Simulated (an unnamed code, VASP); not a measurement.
# Sn2Ir: VASP beside the unnamed code, part 2 of 2

Wanted: the spread between two codes on one cell, functional and k mesh.  The cell comes out of the VASP series on this material, whose earlier steps may have relaxed, scaled or displaced it; both programs get it as it stands.

VASP 6.6.1 and the unnamed code.

So far: Starting point; the unnamed code: relaxation of cell and atoms, r2SCAN with rVV10.

## Step 3: VASP: relaxation of cell and atoms, r2SCAN with rVV10

Level of this step: r2SCAN with rVV10; plane waves and PAW (Ir, Sn_d) (VASP).

The same cell, functional, mesh and smearing now go to VASP, with its own data sets and cutoff.

Lines of VASP's logs that name or quote its potential files are left out.

The input, INCAR:

```
SYSTEM = Sn2Ir
PREC = Accurate
ENCUT = 450
EDIFF = 1E-06
NELM = 100
ISMEAR = 1
SIGMA = 0.15
LREAL = .FALSE.
ALGO = Normal
METAGGA = R2SCAN
LUSE_VDW = .TRUE.
IVDW_NL = 2
BPARAM = 11.95
CPARAM = 0.0093
LASPH = .TRUE.
NBANDS = 24
LORBIT = 11
LWAVE = .FALSE.
LCHARG = .FALSE.
KPAR = 4
IBRION = 2
NSW = 50
ISIF = 3
EDIFFG = -0.006
```

The input, POSCAR:

```
Sn2Ir
1.0
    0.0000000000      3.1777653907      3.1777653907
    3.1777653907      0.0000000000      3.1777653907
    3.1777653907      3.1777653907      0.0000000000
Ir Sn
1 2
Direct
    0.0000000000      0.0000000000      0.0000000000
    0.7500000000      0.7500000000      0.7500000000
    0.2500000000      0.2500000000      0.2500000000
```

The input, KPOINTS:

```
Automatic mesh
0
Gamma
10 10 10
0 0 0
```

PAW data sets: Ir and Sn_d (PBE family, release 64).

Launch:

```
> mpirun -np 4 vasp_std
```

Numbers of over 12 decimals in the logs are rounded to 6 here.

The log of the run:

```text
[banner, memory and clock lines left out]
running    4 mpi-ranks, on    1 nodes
 distrk:  each k-point on    1 cores,    4 groups
 distr:  one band on    1 cores,    1 groups

 POSCAR found type information on POSCAR IrSn
 POSCAR found :  2 types and       3 ions
|                                                                             |
|               ----> ADVICE to this user running VASP <----                  |
|                                                                             |
|     You have switched on vdW-DFT.                                           |
|     This routine was written and supplied by Jiri Klimes. We recommend      |
|     that you carefully read and cite the following publications:            |
|       J. Klimes, D.R. Bowler, A. Michelides                                 |
|          J. Phys.: Cond Matt. 22 022201 (2010)                              |
|       J. Klimes, D.R. Bowler, A. Michelides                                 |
|          Phys. Rev. B. 83, 195131 (2011)                                    |
|     and references therein.                                                 |
|                                                                             |

|                                                                             |
|               ----> ADVICE to this user running VASP <----                  |
|                                                                             |
|     You enforced a specific xc type in the INCAR file but a different       |
|     [... a line on the potential file left out ...]
|     I HOPE YOU KNOW WHAT YOU ARE DOING!                                     |
|                                                                             |

 LDA part: xc-table for (None), standard interpolation
 POSCAR, INCAR and KPOINTS ok, starting setup
 FFT: planning ... GRIDC
 FFT: planning ... GRID_SOFT
 FFT: planning ... GRID
 WAVECAR not read
 entering main loop
       N       E                     dE             d eps       ncg     rms          rms(c)
Total rVV10 correction in eV:      0.8737100    41.5464171
Total rVV10 correction in eV:      0.8737100    41.5464171
Total rVV10 correction in eV:      0.8737100    41.5464171
Total rVV10 correction in eV:      0.8737100    41.5464171
DAV:   1     0.247709768976E+03    0.24771E+03   -0.17413E+04  2304   0.220E+03
DAV:   2    -0.717550686977E+02   -0.31946E+03   -0.31099E+03  2256   0.536E+02
DAV:   3    -0.107342756654E+03   -0.35588E+02   -0.35169E+02  2808   0.171E+02
DAV:   4    -0.108388292194E+03   -0.10455E+01   -0.10446E+01  2544   0.331E+01
DAV:   5    -0.108423524162E+03   -0.35232E-01   -0.35231E-01  3336   0.564E+00    0.102E+01
Total rVV10 correction in eV:      0.8621820    41.5464171
Total rVV10 correction in eV:      0.8621820    41.5464171
Total rVV10 correction in eV:      0.8621820    41.5464171
Total rVV10 correction in eV:      0.8621820    41.5464171
DAV:   6    -0.102007608399E+03    0.64159E+01   -0.24061E+00  2608   0.219E+01    0.371E+00
Total rVV10 correction in eV:      0.8656698    41.5464171
Total rVV10 correction in eV:      0.8656698    41.5464171
Total rVV10 correction in eV:      0.8656698    41.5464171
Total rVV10 correction in eV:      0.8656698    41.5464171
DAV:   7    -0.101937301709E+03    0.70307E-01   -0.43273E-01  3144   0.546E+00    0.308E+00
Total rVV10 correction in eV:      0.8661982    41.5464171
Total rVV10 correction in eV:      0.8661982    41.5464171
Total rVV10 correction in eV:      0.8661982    41.5464171
Total rVV10 correction in eV:      0.8661982    41.5464171
DAV:   8    -0.101926901501E+03    0.10400E-01   -0.53336E-02  2344   0.216E+00    0.745E-01
Total rVV10 correction in eV:      0.8666783    41.5464171
Total rVV10 correction in eV:      0.8666783    41.5464171
Total rVV10 correction in eV:      0.8666783    41.5464171
Total rVV10 correction in eV:      0.8666783    41.5464171
DAV:   9    -0.101923255632E+03    0.36459E-02   -0.29822E-02  3096   0.143E+00    0.265E-01
Total rVV10 correction in eV:      0.8675482    41.5464171
Total rVV10 correction in eV:      0.8675482    41.5464171
Total rVV10 correction in eV:      0.8675482    41.5464171
Total rVV10 correction in eV:      0.8675482    41.5464171
DAV:  10    -0.101923739321E+03   -0.48369E-03   -0.28620E-03  2736   0.525E-01    0.706E-02
Total rVV10 correction in eV:      0.8677148    41.5464171
Total rVV10 correction in eV:      0.8677148    41.5464171
Total rVV10 correction in eV:      0.8677148    41.5464171
Total rVV10 correction in eV:      0.8677148    41.5464171
DAV:  11    -0.101923764814E+03   -0.25493E-04   -0.36682E-04  2640   0.188E-01    0.352E-02
Total rVV10 correction in eV:      0.8678075    41.5464171
Total rVV10 correction in eV:      0.8678075    41.5464171
Total rVV10 correction in eV:      0.8678075    41.5464171
Total rVV10 correction in eV:      0.8678075    41.5464171
DAV:  12    -0.101923752773E+03    0.12040E-04   -0.77316E-05  2560   0.766E-02    0.137E-02
Total rVV10 correction in eV:      0.8678092    41.5464171
Total rVV10 correction in eV:      0.8678092    41.5464171
Total rVV10 correction in eV:      0.8678092    41.5464171
Total rVV10 correction in eV:      0.8678092    41.5464171
DAV:  13    -0.101923751724E+03    0.10488E-05   -0.64878E-06  2504   0.180E-02    0.342E-03
Total rVV10 correction in eV:      0.8677964    41.5464171
Total rVV10 correction in eV:      0.8677964    41.5464171
Total rVV10 correction in eV:      0.8677964    41.5464171
Total rVV10 correction in eV:      0.8677964    41.5464171
DAV:  14    -0.101923751440E+03    0.28473E-06   -0.71817E-07  1288   0.106E-02
Total rVV10 correction in eV:      0.8677977    41.5464171
Total rVV10 correction in eV:      0.8677977    41.5464171
Total rVV10 correction in eV:      0.8677977    41.5464171
Total rVV10 correction in eV:      0.8677977    41.5464171
Total rVV10 correction in eV:      0.8677955    41.5464171
Total rVV10 correction in eV:      0.8677955    41.5464171
Total rVV10 correction in eV:      0.8677955    41.5464171
Total rVV10 correction in eV:      0.8677955    41.5464171
   1 F= -.10192375E+03 E0= -.10192296E+03  d E =-.101924E+03
 curvature:   0.00 expect dE= 0.000E+00 dE for cont linesearch  0.000E+00
 trial: gam= 0.00000 g(F)=  0.483E-43 g(S)=  0.347E-07 ort = 0.000E+00 (trialstep = 0.100E+01)
 search vector abs. value=  0.348E-07
 reached required accuracy - stopping structural energy minimisation
```

From OUTCAR (step 3):

```text
ion  position               nearest neighbor table
   1  0.000  0.000  0.000-   2 2.75   3 2.75   2 2.75   2 2.75   2 2.75   3 2.75   3 2.75   3 2.75

  LATTYP: Found a face centered cubic cell.
 ALAT       =     6.3555307814

 Subroutine GETGRP returns: Found 48 space group operations
 (whereof 48 operations were pure point group operations)

The static configuration has the point symmetry O_h .

 Found     47 irreducible k-points:

   k-points           NKPTS =     47   k-points in BZ     NKDIM =     47   number of bands    NBANDS=     24

   dimension x,y,z NGX =    32 NGY =   32 NGZ =   32
   dimension x,y,z NGXF=    64 NGYF=   64 NGZF=   64

   ENCUT  =  450.0 eV  33.07 Ry    5.75 a.u.   7.77  7.77  7.77*2*pi/ulx,y,z

   NELECT =      37.0000    total number of electrons

 k-points in reciprocal lattice and weights: Automatic mesh
   0.00000000  0.00000000  0.00000000       0.001
   0.10000000  0.00000000  0.00000000       0.008
   0.20000000  0.00000000  0.00000000       0.008
   0.30000000  0.00000000  0.00000000       0.008
   0.40000000  0.00000000  0.00000000       0.008
   0.50000000  0.00000000  0.00000000       0.004
   0.10000000  0.10000000  0.00000000       0.006
   0.20000000  0.10000000  0.00000000       0.024
   0.30000000  0.10000000  0.00000000       0.024
[...]
-0.30000000  0.40000000  0.20000000       0.024
  -0.30000000  0.50000000  0.20000000       0.012

 average (electrostatic) potential at core
       1 -53.9271       2-103.5953       3-103.5953

 E-fermi :   8.7845

 k-point     1 :       0.0000    0.0000    0.0000
  band No.  band energies     occupation
    ...
     13       4.2045      2.00000
     14       4.2045      2.00000
     15       6.5036      2.00000
     16       6.5036      2.00000
     17       6.8280      2.00000
     18      12.5299      0.00000
     19      12.5299      0.00000
     20      12.5299      0.00000
     21      12.9274      0.00000
     22      12.9274      0.00000
    ...

 k-point     2 :       0.1000    0.0000    0.0000
  band No.  band energies     occupation
    ...
     13       4.2716      2.00000
     14       4.2716      2.00000
     15       6.4561      2.00000
     16       6.4561      2.00000
     17       7.3481      2.00000
     18      10.7709     -0.00000
     19      11.7918      0.00000
     20      11.7918      0.00000
     21      13.0576      0.00000
     22      13.1957      0.00000
    ...

 k-point     3 :       0.2000    0.0000    0.0000
  band No.  band energies     occupation
    ...
     13       4.4494      2.00000
     14       4.4495      2.00000
     15       6.3628      2.00000
     16       6.3628      2.00000
     17       8.0862      2.00000
     18       9.1582     -0.00241
     19      10.8065     -0.00000
     20      10.8066     -0.00000
     21      12.5026      0.00000
     22      13.2223      0.00000
    ...

  Total        0.0008487      0.0008487      0.0008487     -0.0000000      0.0000000     -0.0000000
  in kB        0.0211861      0.0211861      0.0211861     -0.0000000      0.0000000     -0.0000000
  external PRESSURE =       0.0211861 kB  Pullay stress =       0.0000000 kB

  energy-cutoff  :      450.00
  volume of cell :       64.18
      direct lattice vectors                 reciprocal lattice vectors
     0.000000000  3.177765391  3.177765391    -0.157343271  0.157343271  0.157343271
     3.177765391  0.000000000  3.177765391     0.157343271 -0.157343271  0.157343271
     3.177765391  3.177765391  0.000000000     0.157343271  0.157343271 -0.157343271

 POSITION                                       TOTAL-FORCE (eV/Angst)
 -----------------------------------------------------------------------------------
      0.00000      0.00000      0.00000         0.000000     -0.000000     -0.000000
      4.76665      4.76665      4.76665        -0.000000     -0.000000     -0.000000
      1.58888      1.58888      1.58888        -0.000000      0.000000      0.000000
 -----------------------------------------------------------------------------------
    total drift:                               -0.000000     -0.000000      0.000000

  FREE ENERGIE OF THE ION-ELECTRON SYSTEM (eV)
  ---------------------------------------------------
  free  energy   TOTEN  =      -101.9237514397 eV

  energy  without entropy=     -101.9213910071  energy(sigma->0) =     -101.92296463

 reached required accuracy - stopping structural energy minimisation

 total charge
# of ion       s       p       d       tot
------------------------------------------
    1        0.663   0.572   7.236   8.471
    2        1.090   1.189  10.061  12.340
    3        1.090   1.189  10.061  12.340
--------------------------------------------------
tot          2.843   2.950  27.358  33.151

[... 3 further parts left out ...]
```

CONTCAR:

```
Sn2Ir
   1.00000000000000
     0.0000000000000000    3.1777653906999999    3.1777653906999999
     3.1777653906999999    0.0000000000000000    3.1777653906999999
     3.1777653906999999    3.1777653906999999    0.0000000000000000
  Ir              Sn
     1     2
Direct
     0.0000000000000000    0.0000000000000000    0.0000000000000000
     0.7500000000000000    0.7500000000000000    0.7500000000000000
     0.2500000000000000    0.2500000000000000    0.2500000000000000
```

This run has no spin polarisation. Its electron count is odd, so without a moment it is a metal by construction.

## Step 4: Side by side

Known differences besides the PAW data sets themselves: VASP keeps PBE cores, the unnamed code makes them for the functional; both relaxations stop at a tolerance, which leaves soft axes loose, and VASP keeps its plane-wave basis; the data sets hold 45 valence electrons in the unnamed code (default PAW (the set named soft_2) files) and 37 in VASP; the cutoff is 500 eV in the unnamed code and 450 eV in VASP; the unnamed code adds a Pulay correction to the stress that steers its cell, VASP none. Total energies have different zeros and are not compared.

The two programs side by side:

```
                                         quantity  unnamed  VASP  difference
                                      volume (Å³)   63.85  64.18     -0.51 %
edge a after relaxation, in the typed setting (Å)   4.486  4.494     -0.17 %
```

The walks stopped with -0.01 GPa left in the unnamed code and 0.00 GPa in VASP; each walk ends within a tolerance, so the volume difference is uncertain by about these residues over the bulk modulus, most in soft cells.

## Step 5: Outcome

| Quantity | Value |
| --- | --- |
| difference in volume (relaxation of cell and atoms, r2SCAN with rVV10) | -0.51 % |

**Reading.** The difference in volume is -0.51 % (relaxation of cell and atoms, r2SCAN with rVV10), within the 1.2 % picked in this series as the mark of a large difference, as far as the stopping tolerances let one tell. Differences of this kind measure data sets and numerical settings, not the functional's error against experiment.

[Lines on the potential files, build, host, timing and source positions are cut from VASP's logs without a mark.]

[Logs are printed without paths, hosts, clocks, repeated set-up lines and the standing remarks that a program may print on its own settings, such as how far it seeks lower states.]

[Hosts, paths, dates, database ids (printed as entryN), source tags and the programs' standing remarks are cut or masked in the printed files.]
